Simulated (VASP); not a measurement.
# CsBa2Zn2F8 (a cell with a defect) in VASP: notebook

Runs on CsBa2Zn2F8 (a cell with a defect). Level: PBE+D3(BJ). Tasks: single point.

All numbers are computed with VASP 6.6.1; they aren't measurements. Logs are shortened: lines on timing, memory, paths and dates and some standing lists are left out, and cuts for length are marked.

**1. Starting point**

The cell holds a defect, 13 atoms: a = 7.962 Å, b = 7.962 Å, c = 7.962 Å, α = 44.30°, β = 44.30°, γ = 44.30°.

**2. Single point, PBE+D3(BJ)**

File INCAR:

```
SYSTEM = CsBa2Zn2F8
ALGO = Normal
EDIFF = 1E-7
ENCUT = 520
GGA = PE
ISIF = 2
ISMEAR = -1
IVDW = 12
LASPH = .TRUE.
LCHARG = .TRUE.
LELF = .TRUE.
LREAL = .FALSE.
LVHAR = .TRUE.
LWAVE = .FALSE.
NBANDS = 66
NELECT = 108.0
NELM = 100
PREC = Accurate
SIGMA = 0.05
```

File KPOINTS:

```
k-points
0
G
  2 2 2
  0 0 0
```

File POSCAR:

```
CsBa2Zn2F8
1.0
    3.0016720000      1.7330160000      7.1679500000
   -3.0016720000      1.7330160000      7.1679500000
    0.0000000000     -3.4660320000      7.1679500000
Cs Ba Zn F
1 2 2 8
Direct
    0.2740694801      0.1836865202      0.2320228067
    1.0126522221      0.9876661476      0.9905228053
    0.7863224557      0.8000148245      0.7877445702
    0.3208565541      0.4347930535      0.4232369639
    0.6077548752      0.5384934769      0.6389343013
    0.1912443994      0.8405825017      0.2919686053
    0.5103972303      0.4940063655      0.0194595728
    0.1894853857      0.3169809948      0.8285596731
    0.8175121315      0.1633100734      0.7090472836
    0.2402685140      0.7477856578      0.7353116441
    0.7326572351      0.5835070282      0.2748485089
    0.9491873602      0.5542074957      0.5007764901
    0.4898621487      1.0496168454      0.5006998575
```

Potentials or basis: VASP PAW PBE potentials, release 64 (Cs_sv, Ba_sv, Zn, F).

The run is started by

```sh
cat potpaw_PBE.64/Cs_sv/POTCAR potpaw_PBE.64/Ba_sv/POTCAR potpaw_PBE.64/Zn/POTCAR potpaw_PBE.64/F/POTCAR > POTCAR
mpirun -np 1 vasp_std > vasp.out
```

OUTCAR:

```text
SYSTEM = CsBa2Zn2F8
   EDIFF = 1E-7
   ENCUT = 520
   GGA = PE
   ISIF = 2
   ISMEAR = -1
   IVDW = 12
   LASPH = .TRUE.
   LREAL = .FALSE.
   NELECT = 108.0
   NELM = 100
   PREC = Accurate
 IVDW          = 12

 ion  position               nearest neighbor table
   1  0.274  0.184  0.232-   3 3.93   2 3.96
   2  0.013  0.988  0.991-  10 2.53   9 2.60   6 2.76  12 2.86   8 2.89  13 2.93   7 2.99   7 3.04
                            13 3.13  12 3.19   4 3.49   5 3.55   4 3.57   5 3.76   1 3.96   3 4.34
   3  0.786  0.800  0.788-   9 2.65   8 2.69  11 2.70   6 2.74  13 3.04  12 3.04  10 3.06   7 3.10
                             4 3.42   1 3.93   2 4.34   2 4.42   2 4.44   2 4.50
   4  0.321  0.435  0.423-  13 2.04  12 2.06   6 2.13   8 2.15   7 2.18   3 3.42   2 3.49   2 3.57

   5  0.608  0.538  0.639-  10 1.89   9 1.96  11 2.10  12 2.15   7 2.32   2 3.55   2 3.76
   6  0.191  0.841  0.292-   4 2.13   3 2.74   2 2.76
   7  0.510  0.494  0.019-   4 2.18   5 2.32   2 2.99   2 3.04   3 3.10
   8  0.189  0.317  0.829-   4 2.15   3 2.69   2 2.89
   9  0.818  0.163  0.709-   5 1.96   2 2.60   3 2.65
  10  0.240  0.748  0.735-   5 1.89   2 2.53   3 3.06
  11  0.733  0.584  0.275-   5 2.10   3 2.70
  12  0.949  0.554  0.501-   4 2.06   5 2.15   2 2.86   3 3.04   2 3.19
  13  0.490  0.050  0.501-   4 2.04   2 2.93   3 3.04   2 3.13

  LATTYP: Found a trigonal (rhomboedric) cell.
 ALAT       =     7.9619649870
 COS(alpha) =     0.7157398787

  Lattice vectors:

 A1 = (   3.0016720000,   1.7330160000,   7.1679500000)
 A2 = (  -3.0016720000,   1.7330160000,   7.1679500000)
 A3 = (   0.0000000000,  -3.4660320000,   7.1679500000)

Analysis of symmetry for initial positions (statically):
=====================================================================
 Subroutine PRICEL returns:
 Original cell was already a primitive cell.

 Routine SETGRP: Setting up the symmetry group for a
 trigonal (rhombohedral) supercell.

 Subroutine GETGRP returns: Found  1 space group operations
 (whereof  1 operations were pure point group operations)
 out of a pool of 12 trial point group operations.

The static configuration has the point symmetry C_1 .

Analysis of symmetry for dynamics (positions and initial velocities):
=====================================================================
 Subroutine PRICEL returns:
 Original cell was already a primitive cell.

 Routine SETGRP: Setting up the symmetry group for a
 trigonal (rhombohedral) supercell.

[... 122 lines left out ...]
   EMIN   =  10.00;   EMAX   =-10.00  energy-range for DOS
   EFERMI =   0.00;   METHOD = LEGACY
   ISMEAR =    -1;   SIGMA  =   0.05  broadening in eV -4-tet -1-fermi 0-gaus
   EFERMI_NEDOS =   21; number of points for ismear=-14 and -15
   IALGO  =     38    algorithm
   IMIX   =      4    mixing-type and parameters
     AMIX     =   0.40;   BMIX     =  1.00
     AMIX_MAG =   1.60;   BMIX_MAG =  1.00
  volume/ion in A,a.u.               =      17.21       116.14
  Fermi-wavevector in a.u.,A,eV,Ry     =   1.284238  2.426857 22.439632  1.649266
  Thomas-Fermi vector in A             =   2.416443
   LORBIT       =      0    0 simple, 1 ext, 2 COOP (PROOUT), +10 PAW based schemes
   GGA     = PE    functional components
   LHFCALC =     F    Hartree Fock is set to
   AEXX    =    0.0000 exact exchange contribution
   IVDW    =    12    specifies the selected vdW correction
   LEPSILON=     F    determine dielectric tensor
   LRPA    =     F    only Hartree local field effects (RPA)
 non-spin polarized calculation
  energy-cutoff  :      520.00
  volume of cell :      223.72
 maximum number of plane-waves:      6040
 NGX is ok and might be reduce to    60
   NGX = 29   NGY = 29   NGZ = 29

 number of electron     108.0000005 magnetization

 Free energy of the ion-electron system (eV)
  ---------------------------------------------------
  ext. energy  EPLUGINS =         0.00000000
  ---------------------------------------------------
  free energy    TOTEN  =       -60.45577185 eV

  energy without entropy =      -60.45577185  energy(sigma->0) =      -60.45577185

 E-fermi :  -0.0348     XC(G=0):  -9.2848

 val. band max:       -1.1896903199   @ k =   0.5000   0.5000   0.5000
 cond. band min:       2.7572405686   @ k =   0.0000   0.0000   0.0000
 fundamental gap:      3.9469308885
 Fermi energy:        -0.0347786390

 k-point     1 :       0.0000    0.0000    0.0000
  band No.  band energies     occupation
      1     -25.2941      2.00000
      2     -25.1960      2.00000
      3     -21.9644      2.00000
      4     -21.8139      2.00000
      5     -21.5680      2.00000
      6     -21.4528      2.00000
[... 541 lines left out ...]
     65       8.1565      0.00000
     66       8.4146      0.00000

------------------------ aborting loop because EDIFF is reached ----------------------------------------

 Edisp (eV)   -1.92570

 E8    (eV) :    -0.8808

  FORCE on cell =-STRESS in cart. coord.  units (eV):
  Direction    XX          YY          ZZ          XY          YZ          ZX
  --------------------------------------------------------------------------------------
  -------------------------------------------------------------------------------------
  Total      -5.82106    -6.58977    -9.01394    -1.34670     1.11995     1.71928
  in kB     -41.68701   -47.19205   -64.55251    -9.64424     8.02041    12.31244
  external pressure =      -51.14 kB  Pullay stress =        0.00 kB

 VOLUME and BASIS-vectors are now :
 -----------------------------------------------------------------------------
  energy-cutoff  :      520.00
  volume of cell :      223.72
      direct lattice vectors                 reciprocal lattice vectors
     3.001672000  1.733016000  7.167950000     0.166573830  0.096171453  0.046503301
    -3.001672000  1.733016000  7.167950000    -0.166573830  0.096171453  0.046503301
     0.000000000 -3.466032000  7.167950000     0.000000000 -0.192342906  0.046503301

 POSITION                                       TOTAL-FORCE (eV/Angst)
 -----------------------------------------------------------------------------------
      0.27130     -0.01090      4.94430        -0.173475      0.313825     -0.751547
     -2.92667     -1.69962     14.27025        -0.074806     -0.277280      0.743591
     -0.04110      0.01880     17.01730         0.094209     -0.321075      0.090475
     -0.34200     -0.15740      8.45020        -0.090963     -0.067787      0.220643
      0.20790     -0.22810     12.79610         0.284773      0.989943     -0.277274
     -1.94910      0.77620      9.48890         0.943562     -0.591919     -0.835635
      0.04920      1.67320      7.33900        -0.060936      0.023424      0.644649
     -0.38270     -1.99410      9.56940         0.009183      1.024214     -0.846998
      1.96370     -0.75780     12.11290        -0.653581     -0.723954      0.049130
     -1.52340     -0.83630     12.35300         0.495340     -0.300199     -0.293987
      0.44770      1.32830     11.40430        -0.496785      0.045419      0.353800
      1.18560      0.86970     14.36580        -0.041244     -0.138060     -0.130654
      1.32147     -0.80052      7.45595        -0.235275      0.023448      1.033806
 -----------------------------------------------------------------------------------
    total drift:                               -0.000071      0.000358      0.000394

  FREE ENERGIE OF THE ION-ELECTRON SYSTEM (eV)
  ---------------------------------------------------
  free  energy   TOTEN  =       -62.3814734366 eV

  energy  without entropy=      -62.3814734365  energy(sigma->0) =      -62.38147344
```

stdout:

```text
POSCAR found type information on POSCAR CsBaZnF
 POSCAR found :  4 types and      13 ions
 scaLAPACK will be used
 LDA part: xc-table for (Slater+PW92), standard interpolation
 POSCAR, INCAR and KPOINTS ok, starting setup
 FFT: planning ... GRIDC
 FFT: planning ... GRID_SOFT
 FFT: planning ... GRID
 WAVECAR not read
 entering main loop
 the old and the new charge density differ
 old charge density:   109.00000 new  108.00000
    0.167E+01
```

Wall time 3.4 min (1 thread of Intel Xeon Platinum 8488C (Sapphire Rapids), shared host); peak memory 0.55 GiB.

Results:

| Quantity | Value |
| --- | --- |
| Free energy | -62.3815 eV |
| Largest force | 1.392 eV/Å |
| Band gap on the k mesh | 3.95 eV, indirect (least direct gap 3.95 eV) |
| Dispersion energy per atom | -0.148 eV |

Forces on the atoms (eV/Å):
```
Cs  -0.173  0.314 -0.752
Ba  -0.075 -0.277  0.744
Ba   0.094 -0.321  0.090
Zn  -0.091 -0.068  0.221
Zn   0.285  0.990 -0.277
F    0.944 -0.592 -0.836
F   -0.061  0.023  0.645
F    0.009  1.024 -0.847
F   -0.654 -0.724  0.049
F    0.495 -0.300 -0.294
F   -0.497  0.045  0.354
F   -0.041 -0.138 -0.131
F   -0.235  0.023  1.034
```

Caveat: the k mesh is coarse (spacing up to 0.62 Å⁻¹), so the values aren't converged; the cell carries a net charge on a neutralising background, which shifts energy and pressure; the cell is charged against a uniform background, so pressure and absolute levels hang on convention; spin-orbit coupling is left out, which moves the levels of the heavy elements.

**3. Single point, PBE+D3(BJ)**

File INCAR:

```
PREC = Accurate
ENCUT = 520
EDIFF = 1E-6
ISMEAR = -1
SIGMA = 0.05
LREAL = F
LASPH = T
NELM = 100
ALGO = Fast
ISIF = 2
LWAVE = F
LCHARG = T
GGA = PE
IVDW = 12
LELF = T
LVHAR = T
NELECT = 108.0
NBANDS = 66
```

File KPOINTS:

```
Automatic mesh
0
Gamma
  2 2 2
```

File POSCAR:

```
CsBa2Zn2F8
1.0
    3.0016720000      1.7330160000      7.1679500000
   -3.0016720000      1.7330160000      7.1679500000
    0.0000000000     -3.4660320000      7.1679500000
Cs Ba Zn F
1 2 2 8
Direct
    0.2427751516      0.2162232832      0.2052640113
    1.0183370034      0.9653665256      1.0226650980
    0.7623463598      0.8262440808      0.7959686035
    0.3748901074      0.3978439811      0.4059571692
    0.6434585771      0.5561405757      0.6053102006
    0.1933887067      0.7660695326      0.3600822151
    0.5483398894      0.5292505285     -0.0032944198
    0.2915677399      0.2020176492      0.7907288151
    0.7363127023      0.1786235211      0.7676787502
    0.2745316131      0.7343086973      0.6935990202
    0.7301089936      0.6413251424      0.2517914724
    0.9767627778      0.5289790093      0.5018056986
    0.5393410318      1.0377965593      0.4622879072
```

Potentials or basis: VASP PAW PBE potentials, release 64 (Cs_sv, Ba_sv, Zn, F).

The run is started by

```sh
cat potpaw_PBE.64/Cs_sv/POTCAR potpaw_PBE.64/Ba_sv/POTCAR potpaw_PBE.64/Zn/POTCAR potpaw_PBE.64/F/POTCAR > POTCAR
mpirun -np 1 vasp_std > vasp.out
```

Wall time 7.4 min (1 thread of Intel Xeon Platinum 8488C (Sapphire Rapids), shared host); peak memory 0.54 GiB.

Results (log left out):

```yaml
Free_energy: -62.8676 eV
Largest_force: 0.917 eV/Å
Band_gap_on_the_k_mesh: 4.15 eV, indirect (least direct gap 4.20 eV)
Dispersion_energy_per_atom: -0.148 eV
```

Forces on the atoms (eV/Å):
```
Cs   0.070 -0.346 -0.175
Ba  -0.011  0.274 -0.553
Ba   0.772 -0.122 -0.230
Zn  -0.856 -0.071  0.006
Zn  -0.315  0.303 -0.141
F    0.235  0.354 -0.198
F    0.030 -0.434  0.043
F   -0.432 -0.110  0.500
F    0.113  0.225  0.680
F   -0.311 -0.687  0.521
F    0.014  0.338  0.162
F    0.141 -0.165 -0.452
F    0.550  0.441 -0.162
```

Levels at points of the mesh, in eV from the valence-band top:
```tsv
k point	band 51	band 52	band 53	band 54	band 55	band 56	band 57	band 58
(0.00, 0.00, 0.00)	-0.40	-0.28	-0.15	-0.05	4.15	6.15	7.00	7.15
(0.50, 0.00, 0.00)	-0.56	-0.34	-0.29	-0.09	5.29	6.30	6.82	7.81
(0.00, 0.50, 0.00)	-0.69	-0.48	-0.34	-0.10	5.54	6.30	7.51	7.58
(0.00, 0.00, 0.50)	-0.58	-0.41	-0.36	-0.03	5.45	6.15	7.19	7.51
(0.50, 0.50, 0.00)	-0.59	-0.46	-0.32	0.00	5.54	6.20	7.03	7.26
(0.50, 0.00, 0.50)	-0.66	-0.55	-0.37	-0.09	5.57	6.18	7.18	7.54
(0.00, 0.50, 0.50)	-0.59	-0.33	-0.28	-0.10	5.38	6.26	7.09	7.68
(0.50, 0.50, 0.50)	-0.45	-0.27	-0.12	-0.03	4.75	5.77	7.02	7.22
```

Caveat: the k mesh is coarse (spacing up to 0.62 Å⁻¹), so the values aren't converged; the cell carries a net charge on a neutralising background, which shifts energy and pressure; the cell is charged against a uniform background, so pressure and absolute levels hang on convention; spin-orbit coupling is left out, which moves the levels of the heavy elements. As with any semilocal functional, this PBE gap is likely too small.

**4. Single point, PBE+D3(BJ)**

File INCAR:

```
  PREC = Accurate
  ENCUT = 520
  EDIFF = 1E-6
  ISMEAR = -1
  SIGMA = 0.05
  LREAL = F
  LASPH = T
  NELM = 100
  ALGO = Fast
  ISIF = 2
  LWAVE = F
  LCHARG = F
  GGA = PE
  IVDW = 12
  NELECT = 108.0
  NBANDS = 66
```

KPOINTS is that of step 3.

File POSCAR:

```
CsBa2Zn2F8
1.0
    3.0016720000      1.7330160000      7.1679500000
   -3.0016720000      1.7330160000      7.1679500000
    0.0000000000     -3.4660320000      7.1679500000
Cs Ba Zn F
1 2 2 8
Direct
    0.2217905540      0.2328177415      0.1869698404
    1.0185073634      0.9613725398      1.0051158069
    0.7955570330      0.7944576457      0.8063748051
    0.3421310860      0.3938689174      0.4433888037
    0.6390535931      0.5905472939      0.6182914672
    0.1758289053      0.7783264466      0.3566517826
    0.5588170033      0.4993168314      0.0386790617
    0.2341654920      0.2619500068      0.8106318976
    0.7397610787      0.2093900055      0.7234191765
    0.2631154506      0.7404827312      0.7082022632
    0.7358896460      0.7273277512      0.2326231151
    1.0468784061      0.4681342929      0.4607404801
    0.5691560980      0.9714985259      0.4998451006
```

The run is started by

```sh
cat potpaw_PBE.64/Cs_sv/POTCAR potpaw_PBE.64/Ba_sv/POTCAR potpaw_PBE.64/Zn/POTCAR potpaw_PBE.64/F/POTCAR > POTCAR
mpirun -np 1 vasp_std > vasp.out
```

It took 6.9 min on 1 thread of Intel Xeon Platinum 8488C (Sapphire Rapids), shared host; peak memory 0.55 GiB.

It converged, with:

```
Free energy                : -62.9242 eV
Largest force              : 1.381 eV/Å
Band gap on the k mesh     : 4.09 eV, indirect (least direct gap 4.10 eV)
Dispersion energy per atom : -0.148 eV
```

Forces on the atoms (eV/Å):
```
Cs   0.481 -0.436  0.068
Ba  -0.246 -0.054  0.005
Ba  -0.094 -0.158  0.243
Zn   0.689  0.883  0.405
Zn  -0.134  0.463 -1.011
F    0.088  0.271 -0.134
F    0.241 -0.005 -0.142
F    0.115  0.046 -0.309
F   -0.347  0.143  0.729
F    0.105 -0.376  0.358
F    0.058  0.137 -0.074
F   -0.876 -0.834 -0.667
F   -0.081 -0.080  0.529
```

Levels at points of the mesh, in eV from the valence-band top:
```tsv
k point	band 51	band 52	band 53	band 54	band 55	band 56	band 57	band 58
(0.00, 0.00, 0.00)	-0.38	-0.25	-0.05	-0.01	4.09	6.19	6.98	7.27
(0.50, 0.00, 0.00)	-0.44	-0.34	-0.29	-0.08	5.30	6.19	7.12	7.89
(0.00, 0.50, 0.00)	-0.53	-0.35	-0.33	-0.11	5.53	6.05	7.74	7.88
(0.00, 0.00, 0.50)	-0.50	-0.41	-0.25	-0.06	5.60	5.82	7.51	7.95
(0.50, 0.50, 0.00)	-0.52	-0.42	-0.25	-0.03	5.58	5.93	7.50	7.69
(0.50, 0.00, 0.50)	-0.50	-0.38	-0.28	-0.08	5.60	5.97	7.60	7.74
(0.00, 0.50, 0.50)	-0.45	-0.32	-0.27	-0.09	5.39	6.17	7.33	7.81
(0.50, 0.50, 0.50)	-0.26	-0.15	-0.08	0.00	4.66	5.79	7.21	7.47
```

Caveat: the k mesh is coarse (spacing up to 0.62 Å⁻¹), so the values aren't converged; the cell carries a net charge on a neutralising background, which shifts energy and pressure; the cell is charged against a uniform background, so pressure and absolute levels hang on convention; spin-orbit coupling is left out, which moves the levels of the heavy elements. Expect the measured gap to be larger: semilocal functionals such as PBE lack the derivative discontinuity.

**5. Single point, PBE+D3(BJ)**

File INCAR:

```
PREC = Accurate
ENCUT = 520
EDIFF = 1E-7
ISMEAR = -1
SIGMA = 0.05
LREAL = False
LASPH = True
NELM = 100
ALGO = Fast
ISIF = 2
LWAVE = False
LCHARG = False
GGA = PE
IVDW = 12
NBANDS = 66
NELECT = 108.0
```

File KPOINTS:

```
regular mesh
0
Gamma
  2 2 2
```

File POSCAR:

```
CsBa2Zn2F8
1.0
    3.0016720000      1.7330160000      7.1679500000
   -3.0016720000      1.7330160000      7.1679500000
    0.0000000000     -3.4660320000      7.1679500000
Cs Ba Zn F
1 2 2 8
Direct
    0.2788988398      0.1837518684      0.2246029696
    1.0085965635      0.9883078710      0.9846035280
    0.7935403309      0.7862443972      0.7995287436
    0.3346749975      0.4494110513      0.4084306400
    0.6027637699      0.5489937378      0.6415446219
    0.1747425670      0.8128202783      0.3301360784
    0.5176710128      0.5098753575      0.0097097489
    0.1886233658      0.3342088928      0.8025536606
    0.8207858476      0.1573889141      0.6990969826
    0.2453102597      0.7505286847      0.7264805472
    0.7357918546      0.6466415411      0.2510880435
    0.9728274618      0.5266094873      0.4922482608
    0.5051445278      1.0780918719      0.4942753017
```

The run is started by

```sh
cat potpaw_PBE.64/Cs_sv/POTCAR potpaw_PBE.64/Ba_sv/POTCAR potpaw_PBE.64/Zn/POTCAR potpaw_PBE.64/F/POTCAR > POTCAR
mpirun -np 1 vasp_std > vasp.out
```

Wall time 7.2 min (1 thread of Intel Xeon Platinum 8488C (Sapphire Rapids), shared host); peak memory 0.54 GiB.

It converged, with:

- Free energy: -62.6653 eV
- Largest force: 2.081 eV/Å
- Band gap on the k mesh: 4.14 eV, indirect (least direct gap 4.18 eV)
- Dispersion energy per atom: -0.148 eV

Forces on the atoms (eV/Å):
```
Cs  -0.291  0.266 -0.487
Ba  -0.160 -0.376  0.942
Ba  -0.248 -0.238 -0.221
Zn   0.185 -0.569 -0.376
Zn   1.568  1.368  0.001
F    0.075  0.636 -0.087
F   -0.032  0.284  0.192
F    0.252 -0.027 -0.166
F   -1.347 -0.392  0.321
F    0.151 -0.425 -0.372
F   -0.206 -0.178  0.347
F   -0.425 -0.340 -0.255
F    0.477 -0.010  0.162
```

Levels at points of the mesh, in eV from the valence-band top:
| k point | band 52 | band 53 | band 54 | band 55 | band 56 | band 57 |
| --- | --- | --- | --- | --- | --- | --- |
| (0.00, 0.00, 0.00) | -0.46 | -0.31 | -0.04 | 4.14 | 6.10 | 6.81 |
| (0.50, 0.00, 0.00) | -0.58 | -0.46 | -0.01 | 5.38 | 6.22 | 7.27 |
| (0.00, 0.50, 0.00) | -0.60 | -0.46 | -0.16 | 5.41 | 6.07 | 7.23 |
| (0.00, 0.00, 0.50) | -0.57 | -0.37 | -0.12 | 5.62 | 5.68 | 7.41 |
| (0.50, 0.50, 0.00) | -0.52 | -0.37 | -0.07 | 5.54 | 5.89 | 7.24 |
| (0.50, 0.00, 0.50) | -0.63 | -0.45 | -0.17 | 5.46 | 5.84 | 7.30 |
| (0.00, 0.50, 0.50) | -0.62 | -0.51 | 0.00 | 5.65 | 5.89 | 7.43 |
| (0.50, 0.50, 0.50) | -0.47 | -0.31 | -0.05 | 4.80 | 5.52 | 6.85 |

Caveat: the k mesh is coarse (spacing up to 0.62 Å⁻¹), so the values aren't converged; the cell carries a net charge on a neutralising background, which shifts energy and pressure; the cell is charged against a uniform background, so pressure and absolute levels hang on convention; spin-orbit coupling is left out, which moves the levels of the heavy elements.
